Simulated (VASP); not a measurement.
# SbAs (R-3m) in VASP: further runs

The runs below take SbAs through single point, with PBE.

Everything below comes from runs of VASP 6.6.1. Logs are shortened: lines on timing, memory, paths and dates and some standing lists are left out, and cuts for length are marked.

## 1. The structure

It takes space group R-3m (No. 166, trigonal). Conventional cell: a = 4.026 Å, b = 4.026 Å, c = 10.837 Å, α = 90.00°, β = 90.00°, γ = 120.00°. Sb (site symmetry -3m) has 6 As at 2.94 Å as nearest neighbours. As (site symmetry -3m) has 6 Sb at 2.94 Å as nearest neighbours.

Measurements of this composition are mostly on another form, of space group No. 160.

## 2. Single point, PBE

The input, INCAR:

```
ALGO = Normal
EDIFF = 1E-7
ENCUT = 520
GGA = PE
ISIF = 2
ISMEAR = -1
LASPH = T
LCHARG = T
LELF = T
LREAL = F
LVHAR = T
LWAVE = F
NBANDS = 12
NELM = 100
PREC = Accurate
SIGMA = 0.1
```

The input, KPOINTS:

```
k-points
0
Gamma
  5 5 5
```

The input, POSCAR:

```
SbAs
1.0
    2.0127500000      1.1620620000      3.6123330000
   -2.0127500000      1.1620620000      3.6123330000
    0.0000000000     -2.3241240000      3.6123330000
Sb As
1 1
Direct
    0.5000000000      0.5000000000      0.5000000000
    0.0000000000      0.0000000000      0.0000000000
```

Potentials or basis: VASP PAW PBE potentials, release 64 (Sb, As).

The run is started by

```console
> cat potpaw_PBE.64/Sb/POTCAR potpaw_PBE.64/As/POTCAR > POTCAR
> mpirun -np 1 vasp_std > vasp.out
```

OUTCAR:

```text
EDIFF = 1E-7
   ENCUT = 520
   GGA = PE
   ISIF = 2
   ISMEAR = -1
   LASPH = T
   LREAL = F
   NELM = 100
   PREC = Accurate

 ion  position               nearest neighbor table
   1  0.500  0.500  0.500-   2 2.94   2 2.94   2 2.94   2 2.94   2 2.94   2 2.94
   2  0.000  0.000  0.000-   1 2.94   1 2.94   1 2.94   1 2.94   1 2.94   1 2.94

  LATTYP: Found a trigonal (rhomboedric) cell.
 ALAT       =     4.2954045627
 COS(alpha) =     0.5608613771

  Lattice vectors:

 A1 = (   2.0127500000,   1.1620620000,   3.6123330000)
 A2 = (  -2.0127500000,   1.1620620000,   3.6123330000)
 A3 = (   0.0000000000,  -2.3241240000,   3.6123330000)

Analysis of symmetry for initial positions (statically):
=====================================================================
 Subroutine PRICEL returns:
 Original cell was already a primitive cell.

 Routine SETGRP: Setting up the symmetry group for a
 trigonal (rhombohedral) supercell.

 Subroutine GETGRP returns: Found 12 space group operations
 (whereof 12 operations were pure point group operations)
 out of a pool of 12 trial point group operations.

The static configuration has the point symmetry D_3d.

Analysis of symmetry for dynamics (positions and initial velocities):
=====================================================================
 Subroutine PRICEL returns:
 Original cell was already a primitive cell.

 Routine SETGRP: Setting up the symmetry group for a
 trigonal (rhombohedral) supercell.

 Subroutine GETGRP returns: Found 12 space group operations
 (whereof 12 operations were pure point group operations)
 out of a pool of 12 trial point group operations.

The dynamic configuration has the point symmetry D_3d.

 Subroutine INISYM returns: Found 12 space group operations
 (whereof 12 operations are pure point group operations),
 and found     1 'primitive' translations

----------------------------------------------------------------------------------------

                                     Primitive cell

  volume of cell :      50.6942

  direct lattice vectors                    reciprocal lattice vectors
     2.012750000  1.162062000  3.612333000     0.248416346  0.143423214  0.092276469
    -2.012750000  1.162062000  3.612333000    -0.248416346  0.143423214  0.092276469
     0.000000000 -2.324124000  3.612333000     0.000000000 -0.286846428  0.092276469

  length of vectors
     4.295404563  4.295404563  4.295404762     0.301323490  0.301323490  0.301323447

  position of ions in fractional coordinates (direct lattice)
     0.500000000  0.500000000  0.500000000
     0.000000000  0.000000000  0.000000000

  ion indices of the primitive-cell ions
   primitive index   ion index
                 1           1
                 2           2

----------------------------------------------------------------------------------------

 KPOINTS: k-points

Automatic generation of k-mesh.
 Grid dimensions read from file:
 generate k-points for:    5    5    5

 Generating k-lattice:

  Cartesian coordinates                     Fractional coordinates (reciprocal lattice)
     0.049683269  0.028684643  0.018455294     0.200000000  0.000000000  0.000000000
    -0.049683269  0.028684643  0.018455294     0.000000000  0.200000000  0.000000000
     0.000000000 -0.057369286  0.018455294     0.000000000  0.000000000  0.200000000

  Length of vectors
     0.060264698  0.060264698  0.060264689

  Shift w.r.t. Gamma in fractional coordinates (k-lattice)
     0.000000000  0.000000000  0.000000000

 Subroutine IBZKPT returns following result:
 ===========================================

 Found     19 irreducible k-points:

 Following reciprocal coordinates:
            Coordinates               Weight
  0.000000  0.000000  0.000000      1.000000
  0.200000  0.000000  0.000000      6.000000
  0.400000 -0.000000  0.000000      6.000000
  0.200000  0.200000  0.000000      6.000000
  0.400000  0.200000  0.000000     12.000000
 -0.400000  0.200000  0.000000     12.000000
[... 11 lines left out ...]
  0.400000  0.400000  0.400000      2.000000
 -0.400000  0.400000  0.400000      6.000000
   k-points           NKPTS =     19   k-points in BZ     NKDIM =     19   number of bands    NBANDS=     12
   number of dos      NEDOS =    301   number of ions     NIONS =      2
   total plane-waves  NPLWV =  32768
   dimension x,y,z NGX =    32 NGY =   32 NGZ =   32
   dimension x,y,z NGXF=    64 NGYF=   64 NGZF=   64
   ions per type =               1   1
   NGX,Y,Z   is equivalent  to a cutoff of  12.39, 12.39, 12.39 a.u.
   NGXF,Y,Z  is equivalent  to a cutoff of  24.77, 24.77, 24.77 a.u.
 SYSTEM =  unknown system
   PREC   = accura    normal or accurate (medium, high low for compatibility)
   ISTART =      0    job   : 0-new  1-cont  2-samecut
   ICHARG =      2    charge: 1-file 2-atom 10-const
   ISPIN  =      1    spin polarized calculation?
   LNONCOLLINEAR =      F non collinear calculations
   LSORBIT =      F    spin-orbit coupling
   LASPH  =      T    aspherical Exc in radial PAW
   ENCUT  =  520.0 eV  38.22 Ry    6.18 a.u.   7.99  7.99  7.99*2*pi/ulx,y,z
   NELM   =    100;   NELMIN=  2; NELMDL= -5     # of ELM steps
   EDIFF  = 0.1E-06   stopping-criterion for ELM
   LREAL  =      F    real-space projection
   EDIFFG = 0.1E-05   stopping-criterion for IOM
   NSW    =      0    number of steps for IOM
   IBRION =     -1    ionic relax: 0-MD 1-quasi-New 2-CG
   NFREE  =      0    steps in history (QN), initial steepest desc. (CG)
   ISIF   =      2    stress and relaxation
   ISYM   =      2    0-nonsym 1-usesym 2-fastsym
   POTIM  = 0.5000    time-step for ionic-motion
   TEBEG  =    0.0;   TEEND  =   0.0 temperature during run
   PSTRESS=    0.0 pullay stress
   NELECT =      10.0000    total number of electrons
   NUPDOWN=      -1.0000    fix difference up-down
   EMIN   =  10.00;   EMAX   =-10.00  energy-range for DOS
   EFERMI =   0.00;   METHOD = LEGACY
   ISMEAR =    -1;   SIGMA  =   0.10  broadening in eV -4-tet -1-fermi 0-gaus
   EFERMI_NEDOS =   21; number of points for ismear=-14 and -15
   IALGO  =     38    algorithm
   IMIX   =      4    mixing-type and parameters
     AMIX     =   0.40;   BMIX     =  1.00
     AMIX_MAG =   1.60;   BMIX_MAG =  1.00
  volume/ion in A,a.u.               =      25.35       171.05
  Fermi-wavevector in a.u.,A,eV,Ry     =   0.952991  1.800892 12.356699  0.908192
  Thomas-Fermi vector in A             =   2.081605
   LORBIT       =      0    0 simple, 1 ext, 2 COOP (PROOUT), +10 PAW based schemes
   GGA     = PE    functional components
   LHFCALC =     F    Hartree Fock is set to
   AEXX    =    0.0000 exact exchange contribution
   IVDW    =     0    specifies the selected vdW correction
   LEPSILON=     F    determine dielectric tensor
   LRPA    =     F    only Hartree local field effects (RPA)
 non-spin polarized calculation
  energy-cutoff  :      520.00
  volume of cell :       50.69
 maximum number of plane-waves:      1394
   NGX = 15   NGY = 15   NGZ = 15

 number of electron      10.0000000 magnetization

 Free energy of the ion-electron system (eV)
  ---------------------------------------------------
  ext. energy  EPLUGINS =         0.00000000
  ---------------------------------------------------
  free energy    TOTEN  =        -8.72215078 eV

  energy without entropy =       -8.70073564  energy(sigma->0) =       -8.71144321

 E-fermi :   6.3845     XC(G=0):  -9.8785

 val. band max:        6.2811168772   @ k =  -0.2000   0.2000   0.0000
 cond. band min:       6.4003535814   @ k =   0.4000  -0.0000   0.0000
 fundamental gap:      0.1192367042
 Fermi energy:         6.3845154028

 k-point     1 :       0.0000    0.0000    0.0000
  band No.  band energies     occupation
      1      -6.9750      2.00000
      2       1.2173      2.00000
      3       3.9278      2.00000
      4       5.1077      1.99999
      5       5.1077      1.99999
      6       9.9342      0.00000
      7       9.9342      0.00000
      8      10.3747      0.00000
      9      11.1281      0.00000
     10      12.2466      0.00000
     11      12.2466      0.00000
     12      14.0977      0.00000

 k-point     2 :       0.2000    0.0000    0.0000
  band No.  band energies     occupation
      1      -6.4992      2.00000
      2      -0.2220      2.00000
      3       4.2172      2.00000
      4       5.1178      1.99999
      5       5.4005      1.99989
      6       8.3108      0.00000
      7       8.4318      0.00000
      8       8.8361      0.00000
      9      11.8558      0.00000
     10      12.3860      0.00000
     11      13.2806      0.00000
     12      16.3792      0.00000

 k-point     3 :       0.4000   -0.0000    0.0000
  band No.  band energies     occupation
      1      -5.1629      2.00000
      2      -2.6605      2.00000
      3       4.7663      2.00000
      4       5.4102      1.99988
      5       5.8142      1.99335
      6       6.4004      0.92097
      7       6.6803      0.09876
      8       7.2099      0.00052
      9      13.4284      0.00000
     10      15.2987      0.00000
     11      15.9857      0.00000
     12      16.8086      0.00000
[... 211 lines left out ...]
 k-point    18 :       0.4000    0.4000    0.4000
  band No.  band energies     occupation
      1      -5.3889      2.00000
      2      -3.1383      2.00000
      3       5.6940      1.99800
      4       5.6940      1.99800
      5       6.5828      0.24208
      6       7.0814      0.00188
      7       7.0814      0.00188
      8       7.9442      0.00000
      9      13.7176      0.00000
     10      15.0762      0.00000
     11      15.0762      0.00000
     12      16.9535      0.00000

 k-point    19 :      -0.4000    0.4000    0.4000
  band No.  band energies     occupation
      1      -4.6445      2.00000
      2      -3.4082      2.00000
      3       2.6563      2.00000
      4       4.6774      2.00000
      5       5.1301      1.99999
      6       8.1990      0.00000
      7       8.9439      0.00000
      8      11.1217      0.00000
      9      13.1329      0.00000
     10      14.1760      0.00000
     11      15.0563      0.00000
     12      17.6843      0.00000

------------------------ aborting loop because EDIFF is reached ----------------------------------------

  FORCE on cell =-STRESS in cart. coord.  units (eV):
  Direction    XX          YY          ZZ          XY          YZ          ZX
  --------------------------------------------------------------------------------------
  -------------------------------------------------------------------------------------
  Total       -0.1346302     -0.1346302     -1.1778705     -0.0000000      0.0000000     -0.0000000
  in kB       -4.2549539     -4.2549557    -37.2263075     -0.0000000      0.0000000     -0.0000000
  external PRESSURE =     -15.2454057 kB  Pullay stress =       0.0000000 kB

 VOLUME and BASIS-vectors are now :
 -----------------------------------------------------------------------------
  energy-cutoff  :      520.00
  volume of cell :       50.69
      direct lattice vectors                 reciprocal lattice vectors
     2.012750000  1.162062000  3.612333000     0.248416346  0.143423214  0.092276469
    -2.012750000  1.162062000  3.612333000    -0.248416346  0.143423214  0.092276469
     0.000000000 -2.324124000  3.612333000     0.000000000 -0.286846428  0.092276469

 POSITION                                       TOTAL-FORCE (eV/Angst)
 -----------------------------------------------------------------------------------
      0.00000      0.00000      5.41850        -0.000000     -0.000000      0.000000
      0.00000      0.00000      0.00000         0.000000      0.000000     -0.000000
 -----------------------------------------------------------------------------------
    total drift:                               -0.000000     -0.000000     -0.000000

  FREE ENERGIE OF THE ION-ELECTRON SYSTEM (eV)
  ---------------------------------------------------
  free  energy   TOTEN  =        -8.7221507837 eV

  energy  without entropy=       -8.7007356357  energy(sigma->0) =       -8.71144321
```

Run time: 9.6 s. Hardware: 1 thread of Intel Xeon Platinum 8488C (Sapphire Rapids), shared host; peak memory 0.17 GiB.

Results:

```yaml
Free_energy: -8.7222 eV
Pressure: -1.5 GPa
Band_gap_on_the_k_mesh: none (metal or under the smearing width)
```

Stress tensor (GPa, compression positive):
```
-0.43  0.00  0.00
 0.00 -0.43  0.00
 0.00  0.00 -3.72
```

Levels at points of the mesh, in eV from the Fermi level:
| k point | band 1 | band 2 | band 3 | band 4 | band 5 | band 6 | band 7 | band 8 | band 9 | band 10 |
| --- | --- | --- | --- | --- | --- | --- | --- | --- | --- | --- |
| (0.00, 0.00, 0.00) | -13.36 | -5.17 | -2.46 | -1.28 | -1.28 | 3.55 | 3.55 | 3.99 | 4.74 | 5.86 |

Caveat: the k mesh is coarse (spacing up to 0.38 Å⁻¹), so the values aren't converged. Spin-orbit coupling is left out, which matters for the levels of Sb.

## 3. Single point, PBE

The input, INCAR:

```
SYSTEM = SbAs
PREC     = Accurate       ! precision mode
ENCUT    = 520            ! plane-wave cutoff, eV
EDIFF    = 1E-6           ! SCF threshold, eV
ISMEAR   = -1             ! smearing method
SIGMA    = 0.1            ! smearing width, eV
LREAL    = .False.        ! projectors in reciprocal space
LASPH    = .True.         ! aspherical terms in the spheres
NELM     = 100            ! most SCF steps
ALGO     = Fast           ! electronic algorithm
ISIF     = 2              ! what is computed and relaxed
LWAVE    = .False.        ! write WAVECAR
LCHARG   = .False.        ! write CHGCAR
GGA      = PE             ! functional
NBANDS   = 12             ! bands
```

The input, KPOINTS:

```
regular mesh
0
Gamma
  5 5 5
  0 0 0
```

POSCAR is that of step 2.

Potentials or basis: VASP PAW PBE potentials, release 64 (Sb, As).

The run is started by

```console
> cat potpaw_PBE.64/Sb/POTCAR potpaw_PBE.64/As/POTCAR > POTCAR
> mpirun -np 1 vasp_std > vasp.out
```

It took 8.7 s on 1 thread of Intel Xeon Platinum 8488C (Sapphire Rapids), shared host; peak memory 0.17 GiB.

It converged, with:

* Free energy: -8.7222 eV
* Pressure: -1.5 GPa
* Band gap on the k mesh: none (metal or under the smearing width)

Stress tensor (GPa, compression positive):
```
-0.43  0.00  0.00
 0.00 -0.43  0.00
 0.00  0.00 -3.72
```

Levels at points of the mesh, in eV from the Fermi level:
```tsv
k point	band 1	band 2	band 3	band 4	band 5	band 6	band 7	band 8	band 9	band 10
(0.00, 0.00, 0.00)	-13.36	-5.17	-2.46	-1.28	-1.28	3.55	3.55	3.99	4.74	5.86
```

Caveat: the k mesh is coarse (spacing up to 0.38 Å⁻¹), so the values aren't converged.
